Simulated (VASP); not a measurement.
# BeAu (P2_13) in VASP: further runs

The runs below take BeAu through single point, with r2SCAN.

Everything below comes from runs of VASP 6.6.1. Logs are shortened: lines on timing, memory, paths and dates and some standing lists are left out, and cuts for length are marked.

**1. The cell of the first run**

Symmetry: P2_13, No. 198, cubic system. Conventional cell: a = 4.717 Å, b = 4.717 Å, c = 4.717 Å, α = 90.00°, β = 90.00°, γ = 90.00°. Be (site symmetry 3) has 7 Au at 2.52 to 2.53 Å and 6 Be at 2.91 Å within 3.3 Å. Au (site symmetry 3) has 7 Be at 2.52 to 2.53 Å and 6 Au at 2.91 Å within 3.3 Å.

**2. Single point, r2SCAN**

The input, POSCAR:

```
BeAu
1.0
    4.7169281900      0.0000000000      0.0000000000
    0.0000000000      4.7169281900      0.0000000000
    0.0000000000      0.0000000000      4.7169281900
Be Au
4 4
Direct
    0.8456404000      0.8456404000      0.8456404000
    0.6543596000      0.1543596000      0.3456404000
    0.3456404000      0.6543596000      0.1543596000
    0.1543596000      0.3456404000      0.6543596000
    0.1543117600      0.1543117600      0.1543117600
    0.3456882400      0.8456882400      0.6543117600
    0.6543117600      0.3456882400      0.8456882400
    0.8456882400      0.6543117600      0.3456882400
```

The input, INCAR.step1:

```
SYSTEM = BeAu
PREC     = Accurate       ! precision mode
ENCUT    = 520            ! plane-wave cutoff, eV
ISMEAR   = -1             ! smearing method
SIGMA    = 0.1            ! smearing width, eV
LREAL    = .False.        ! projectors in reciprocal space
LASPH    = .True.         ! aspherical terms in the spheres
NELM     = 100            ! most SCF steps
NBANDS   = 36             ! bands
GGA      = PE             ! functional
ALGO     = Normal         ! electronic algorithm
EDIFF    = 1E-4           ! SCF threshold, eV
LWAVE    = .True.         ! write WAVECAR
LCHARG   = .False.        ! write CHGCAR
```

The input, INCAR.step2:

```
SYSTEM = BeAu
PREC     = Accurate       ! precision mode
ENCUT    = 520            ! plane-wave cutoff, eV
EDIFF    = 1E-7           ! SCF threshold, eV
ISMEAR   = -1             ! smearing method
SIGMA    = 0.1            ! smearing width, eV
LREAL    = .False.        ! projectors in reciprocal space
LASPH    = .True.         ! aspherical terms in the spheres
NELM     = 100            ! most SCF steps
ALGO     = Normal         ! electronic algorithm
ISIF     = 2              ! what is computed and relaxed
LWAVE    = .False.        ! write WAVECAR
LCHARG   = .False.        ! write CHGCAR
METAGGA  = R2SCAN         ! meta-GGA
LMIXTAU  = .True.       
NBANDS   = 36             ! bands
ISTART   = 1
```

The input, KPOINTS:

```
regular mesh
0
Gamma
  7 7 7
  0 0 0
```

Potentials or basis: VASP PAW PBE potentials, release 64 (Be, Au).

The run is started by

```
> cat potpaw_PBE.64/Be/POTCAR potpaw_PBE.64/Au/POTCAR > POTCAR
> cp INCAR.step1 INCAR
> mpirun -np 1 vasp_std > vasp.out
> cp INCAR.step2 INCAR
> mpirun -np 1 vasp_std > vasp.out
```

OUTCAR:

```text
SYSTEM = BeAu
   PREC = Accurate
   ENCUT = 520
   EDIFF = 1E-7
   ISMEAR = -1
   LREAL = .False.
   LASPH = .True.
   NELM = 100
   ISIF = 2
   METAGGA = R2SCAN
   ISTART = 1

 ion  position               nearest neighbor table
   1  0.846  0.846  0.846-   5 2.52   6 2.53   7 2.53   8 2.53   7 2.53   8 2.53   6 2.53
   2  0.654  0.154  0.346-   6 2.52   5 2.53   8 2.53   7 2.53   7 2.53   8 2.53   5 2.53
   3  0.346  0.654  0.154-   7 2.52   5 2.53   8 2.53   6 2.53   8 2.53   6 2.53   5 2.53
   4  0.154  0.346  0.654-   8 2.52   7 2.53   6 2.53   5 2.53   6 2.53   5 2.53   7 2.53
   5  0.154  0.154  0.154-   1 2.52   2 2.53   3 2.53   4 2.53   3 2.53   4 2.53   2 2.53   6 2.91
                             7 2.91   8 2.91   6 2.91   8 2.91   7 2.91
   6  0.346  0.846  0.654-   2 2.52   1 2.53   4 2.53   3 2.53   3 2.53   4 2.53   1 2.53   8 2.91
                             5 2.91   5 2.91   7 2.91   7 2.91   8 2.91
   7  0.654  0.346  0.846-   3 2.52   1 2.53   4 2.53   2 2.53   4 2.53   2 2.53   1 2.53   8 2.91
                             5 2.91   8 2.91   6 2.91   6 2.91   5 2.91
   8  0.846  0.654  0.346-   4 2.52   3 2.53   2 2.53   1 2.53   2 2.53   1 2.53   3 2.53   7 2.91
                             5 2.91   7 2.91   5 2.91   6 2.91   6 2.91

  LATTYP: Found a simple cubic cell.
 ALAT       =     4.7169281900

  Lattice vectors:

 A1 = (   4.7169281900,   0.0000000000,   0.0000000000)
 A2 = (   0.0000000000,   4.7169281900,   0.0000000000)
 A3 = (   0.0000000000,   0.0000000000,   4.7169281900)

Analysis of symmetry for initial positions (statically):
=====================================================================
 Subroutine PRICEL returns:
 Original cell was already a primitive cell.

 Routine SETGRP: Setting up the symmetry group for a
 simple cubic supercell.

 Subroutine GETGRP returns: Found 12 space group operations
 (whereof  3 operations were pure point group operations)
 out of a pool of 48 trial point group operations.

The static configuration has the point symmetry C_3 .
 The point group associated with its full space group is T   .

Analysis of symmetry for dynamics (positions and initial velocities):
=====================================================================
 Subroutine PRICEL returns:
 Original cell was already a primitive cell.

 Routine SETGRP: Setting up the symmetry group for a
 simple cubic supercell.

 Subroutine GETGRP returns: Found 12 space group operations
 (whereof  3 operations were pure point group operations)
 out of a pool of 48 trial point group operations.

The dynamic configuration has the point symmetry C_3 .
 The point group associated with its full space group is T   .

 Subroutine INISYM returns: Found 12 space group operations
 (whereof  3 operations are pure point group operations),
 and found     1 'primitive' translations

----------------------------------------------------------------------------------------

                                     Primitive cell

  volume of cell :     104.9489

  direct lattice vectors                    reciprocal lattice vectors
     4.716928190  0.000000000  0.000000000     0.212002379  0.000000000  0.000000000
     0.000000000  4.716928190  0.000000000     0.000000000  0.212002379  0.000000000
     0.000000000  0.000000000  4.716928190     0.000000000  0.000000000  0.212002379

  length of vectors
     4.716928190  4.716928190  4.716928190     0.212002379  0.212002379  0.212002379

  position of ions in fractional coordinates (direct lattice)
     0.845640400  0.845640400  0.845640400
     0.654359600  0.154359600  0.345640400
     0.345640400  0.654359600  0.154359600
     0.154359600  0.345640400  0.654359600
     0.154311760  0.154311760  0.154311760
     0.345688240  0.845688240  0.654311760
     0.654311760  0.345688240  0.845688240
     0.845688240  0.654311760  0.345688240

  ion indices of the primitive-cell ions
   primitive index   ion index
                 1           1
                 2           2
                 3           3
                 4           4
                 5           5
                 6           6
                 7           7
                 8           8

----------------------------------------------------------------------------------------

 KPOINTS: regular mesh

Automatic generation of k-mesh.
 Grid dimensions read from file:
 generate k-points for:    7    7    7

 Generating k-lattice:

  Cartesian coordinates                     Fractional coordinates (reciprocal lattice)
     0.030286054  0.000000000  0.000000000     0.142857143  0.000000000  0.000000000
     0.000000000  0.030286054  0.000000000     0.000000000  0.142857143  0.000000000
     0.000000000  0.000000000  0.030286054     0.000000000  0.000000000  0.142857143

  Length of vectors
     0.030286054  0.030286054  0.030286054

  Shift w.r.t. Gamma in fractional coordinates (k-lattice)
     0.000000000  0.000000000  0.000000000

 Subroutine IBZKPT returns following result:
 ===========================================

 Found     24 irreducible k-points:

 Following reciprocal coordinates:
            Coordinates               Weight
  0.000000  0.000000  0.000000      1.000000
  0.142857  0.000000  0.000000      6.000000
  0.285714  0.000000  0.000000      6.000000
  0.428571  0.000000  0.000000      6.000000
  0.142857  0.142857  0.000000     12.000000
  0.285714  0.142857  0.000000     12.000000
[... 16 lines left out ...]
  0.428571  0.428571  0.285714     24.000000
  0.428571  0.428571  0.428571      8.000000
   k-points           NKPTS =     24   k-points in BZ     NKDIM =     24   number of bands    NBANDS=     36
   number of dos      NEDOS =    301   number of ions     NIONS =      8
   total plane-waves  NPLWV =  46656
   dimension x,y,z NGX =    36 NGY =   36 NGZ =   36
   dimension x,y,z NGXF=    72 NGYF=   72 NGZF=   72
   ions per type =               4   4
   NGX,Y,Z   is equivalent  to a cutoff of  12.69, 12.69, 12.69 a.u.
   NGXF,Y,Z  is equivalent  to a cutoff of  25.38, 25.38, 25.38 a.u.
 SYSTEM =  BeAu
   PREC   = accura    normal or accurate (medium, high low for compatibility)
   ISTART =      1    job   : 0-new  1-cont  2-samecut
   ICHARG =      0    charge: 1-file 2-atom 10-const
   ISPIN  =      1    spin polarized calculation?
   LNONCOLLINEAR =      F non collinear calculations
   LSORBIT =      F    spin-orbit coupling
   LASPH  =      T    aspherical Exc in radial PAW
   ENCUT  =  520.0 eV  38.22 Ry    6.18 a.u.   8.77  8.77  8.77*2*pi/ulx,y,z
   NELM   =    100;   NELMIN=  2; NELMDL=  0     # of ELM steps
   EDIFF  = 0.1E-06   stopping-criterion for ELM
   LREAL  =      F    real-space projection
   EDIFFG = 0.1E-05   stopping-criterion for IOM
   NSW    =      0    number of steps for IOM
   IBRION =     -1    ionic relax: 0-MD 1-quasi-New 2-CG
   NFREE  =      0    steps in history (QN), initial steepest desc. (CG)
   ISIF   =      2    stress and relaxation
   ISYM   =      2    0-nonsym 1-usesym 2-fastsym
   POTIM  = 0.5000    time-step for ionic-motion
   TEBEG  =    0.0;   TEEND  =   0.0 temperature during run
   PSTRESS=    0.0 pullay stress
   NELECT =      52.0000    total number of electrons
   NUPDOWN=      -1.0000    fix difference up-down
   EMIN   =  10.00;   EMAX   =-10.00  energy-range for DOS
   EFERMI =   0.00;   METHOD = LEGACY
   ISMEAR =    -1;   SIGMA  =   0.10  broadening in eV -4-tet -1-fermi 0-gaus
   EFERMI_NEDOS =   21; number of points for ismear=-14 and -15
   IALGO  =     38    algorithm
   IMIX   =      4    mixing-type and parameters
     AMIX     =   0.40;   BMIX     =  1.00
     AMIX_MAG =   1.60;   BMIX_MAG =  1.00
  volume/ion in A,a.u.               =      13.12        88.53
  Fermi-wavevector in a.u.,A,eV,Ry     =   1.295438  2.448023 22.832753  1.678160
  Thomas-Fermi vector in A             =   2.426958
   LORBIT       =      0    0 simple, 1 ext, 2 COOP (PROOUT), +10 PAW based schemes
   METAGGA = R2SCAN    functional components
   LHFCALC =     F    Hartree Fock is set to
   AEXX    =    0.0000 exact exchange contribution
   IVDW    =     0    specifies the selected vdW correction
   LEPSILON=     F    determine dielectric tensor
   LRPA    =     F    only Hartree local field effects (RPA)
 non-spin polarized calculation
  energy-cutoff  :      520.00
  volume of cell :      104.95
 maximum number of plane-waves:      2849
   NGX = 17   NGY = 17   NGZ = 17

 number of electron      52.0000006 magnetization

 Free energy of the ion-electron system (eV)
  ---------------------------------------------------
  ext. energy  EPLUGINS =         0.00000000
  ---------------------------------------------------
  free energy    TOTEN  =      -220.86771624 eV

  energy without entropy =     -220.80170010  energy(sigma->0) =     -220.83470817

 E-fermi :   8.5868     XC(G=0): -12.7822

 val. band max:        8.5642545783   @ k =   0.2857   0.1429   0.0000
 cond. band min:       8.6102992765   @ k =  -0.2857   0.4286   0.0000
 fundamental gap:      0.0460446981
 Fermi energy:         8.5868275606

 k-point     1 :       0.0000    0.0000    0.0000
  band No.  band energies     occupation
      1      -2.5920      2.00000
      2       0.9807      2.00000
      3       0.9807      2.00000
      4       0.9807      2.00000
      5       1.7870      2.00000
      6       1.7870      2.00000
[... 28 lines left out ...]
     35      14.1727      0.00000
     36      15.0653      0.00000

 k-point     2 :       0.1429    0.0000    0.0000
  band No.  band energies     occupation
      1      -2.4342      2.00000
      2       0.8723      2.00000
      3       0.9873      2.00000
      4       0.9998      2.00000
      5       1.6916      2.00000
      6       1.7220      2.00000
[... 28 lines left out ...]
     35      14.6759      0.00000
     36      15.2266      0.00000
[... 817 lines left out ...]
     35      16.2567      0.00000
     36      16.4728      0.00000

 k-point    24 :       0.4286    0.4286    0.4286
  band No.  band energies     occupation
      1       0.3991      2.00000
      2       0.5648      2.00000
      3       0.8061      2.00000
      4       0.8375      2.00000
      5       1.7748      2.00000
      6       1.8274      2.00000
[... 28 lines left out ...]
     35      16.3484      0.00000
     36      16.3853      0.00000

------------------------ aborting loop because EDIFF is reached ----------------------------------------

  FORCE on cell =-STRESS in cart. coord.  units (eV):
  Direction    XX          YY          ZZ          XY          YZ          ZX
  --------------------------------------------------------------------------------------
  -------------------------------------------------------------------------------------
  Total       -1.8906333     -1.8906333     -1.8906333      0.0000000      0.0000000      0.0000000
  in kB      -28.8629078    -28.8629078    -28.8629078      0.0000000      0.0000000      0.0000000
  external PRESSURE =     -28.8629078 kB  Pullay stress =       0.0000000 kB

 VOLUME and BASIS-vectors are now :
 -----------------------------------------------------------------------------
  energy-cutoff  :      520.00
  volume of cell :      104.95
      direct lattice vectors                 reciprocal lattice vectors
     4.716928190  0.000000000  0.000000000     0.212002379  0.000000000  0.000000000
     0.000000000  4.716928190  0.000000000     0.000000000  0.212002379  0.000000000
     0.000000000  0.000000000  4.716928190     0.000000000  0.000000000  0.212002379

 POSITION                                       TOTAL-FORCE (eV/Angst)
 -----------------------------------------------------------------------------------
      3.98883      3.98883      3.98883         0.006761      0.006761      0.006761
      3.08657      0.72810      1.63036        -0.006761     -0.006761      0.006761
      1.63036      3.08657      0.72810         0.006761     -0.006761     -0.006761
      0.72810      1.63036      3.08657        -0.006761      0.006761     -0.006761
      0.72788      0.72788      0.72788        -0.006550     -0.006550     -0.006550
      1.63059      3.98905      3.08634         0.006550      0.006550     -0.006550
      3.08634      1.63059      3.98905        -0.006550      0.006550      0.006550
      3.98905      3.08634      1.63059         0.006550     -0.006550      0.006550
 -----------------------------------------------------------------------------------
    total drift:                                0.000000      0.000000      0.000000

  FREE ENERGIE OF THE ION-ELECTRON SYSTEM (eV)
  ---------------------------------------------------
  free  energy   TOTEN  =      -220.8677162444 eV

  energy  without entropy=     -220.8017000995  energy(sigma->0) =     -220.83470817
```

It took 9.5 min on 1 thread of Oxide Virtual Turin-like, shared host; peak memory 0.22 GiB.

What came out:

```
Free energy            : -220.8677 eV
Pressure               : -2.9 GPa
Largest force          : 0.012 eV/Å
Band gap on the k mesh : zero (bands 26 and 27 overlap by 1.42 eV)
```

Forces in eV/Å, atoms in the order of the input:
```
Be   0.007  0.007  0.007
Be  -0.007 -0.007  0.007
Be   0.007 -0.007 -0.007
Be  -0.007  0.007 -0.007
Au  -0.007 -0.007 -0.007
Au   0.007  0.007 -0.007
Au  -0.007  0.007  0.007
Au   0.007 -0.007  0.007
```

Levels at points of the mesh, in eV from the Fermi level:
| k point | band 24 | band 25 | band 26 | band 27 | band 28 | band 29 |
| --- | --- | --- | --- | --- | --- | --- |
| (0.00, 0.00, 0.00) | -2.44 | -0.53 | -0.53 | -0.53 | 4.50 | 4.50 |

Caveat: the PAW data sets were made with another functional, which shifts forces and pressure a little; spin-orbit coupling is left out, which moves the levels of the heavy elements.

**3. Single point, r2SCAN**

This run uses another cell than the first one, of 13.38 Å³/atom.

Edit POSCAR of step 2 so:

```diff
@@ -2,5 +2,5 @@
 1.0
-    4.7169281900      0.0000000000      0.0000000000
-    0.0000000000      4.7169281900      0.0000000000
-    0.0000000000      0.0000000000      4.7169281900
+    4.7475584500      0.0000000000      0.0000000000
+    0.0000000000      4.7475584500      0.0000000000
+    0.0000000000      0.0000000000      4.7475584500
 Be Au
```

The input, INCAR.step1:

```
SYSTEM = BeAu
  PREC = Accurate
  ENCUT = 520
  ISMEAR = -1
  SIGMA = 0.1
  LREAL = .FALSE.
  LASPH = .TRUE.
  NELM = 80
  NBANDS = 36
  GGA = PE
  ALGO = Normal
  EDIFF = 1E-4
  LWAVE = .TRUE.
  LCHARG = .FALSE.
```

The input, INCAR.step2:

```
SYSTEM = BeAu
  PREC = Accurate
  ENCUT = 520
  EDIFF = 1E-6
  ISMEAR = -1
  SIGMA = 0.1
  LREAL = .FALSE.
  LASPH = .TRUE.
  NELM = 80
  ALGO = Normal
  ISIF = 2
  LWAVE = .FALSE.
  LCHARG = .TRUE.
  METAGGA = R2SCAN
  LMIXTAU = .TRUE.
  LELF = .TRUE.
  LVHAR = .TRUE.
  NBANDS = 36
  ISTART = 1
```

The input, KPOINTS:

```
Automatic mesh
0
G
  7 7 7
  0 0 0
```

Potentials or basis: VASP PAW PBE potentials, release 64 (Be, Au).

The run is started by

```
> cat potpaw_PBE.64/Be/POTCAR potpaw_PBE.64/Au/POTCAR > POTCAR
> cp INCAR.step1 INCAR
> mpirun -np 1 vasp_std > vasp.out
> cp INCAR.step2 INCAR
> mpirun -np 1 vasp_std > vasp.out
```

Run time: 8.3 min. Hardware: 1 thread of Oxide Virtual Turin-like, shared host; peak memory 0.22 GiB.

The run converged. Its results:

* Free energy: -220.8135 eV
* Pressure: -5.6 GPa
* Largest force: 0.016 eV/Å
* Band gap on the k mesh: zero (bands 26 and 27 overlap by 1.44 eV)

Forces on the atoms (eV/Å):
```
Be   0.006  0.006  0.006
Be  -0.006 -0.006  0.006
Be   0.006 -0.006 -0.006
Be  -0.006  0.006 -0.006
Au  -0.009 -0.009 -0.009
Au   0.009  0.009 -0.009
Au  -0.009  0.009  0.009
Au   0.009 -0.009  0.009
```

Levels at points of the mesh, in eV from the Fermi level:
```
           k point  band 24  band 25  band 26  band 27  band 28  band 29
(0.00, 0.00, 0.00)    -2.41    -0.55    -0.55    -0.55     4.44     4.44
```

Caveat: the cell stands under tension; the PAW data sets were made with another functional, which shifts forces and pressure a little; spin-orbit coupling is left out, which moves the levels of the heavy elements.

The gap in the log of VASP goes by the Fermi energy; the results here count the filled bands.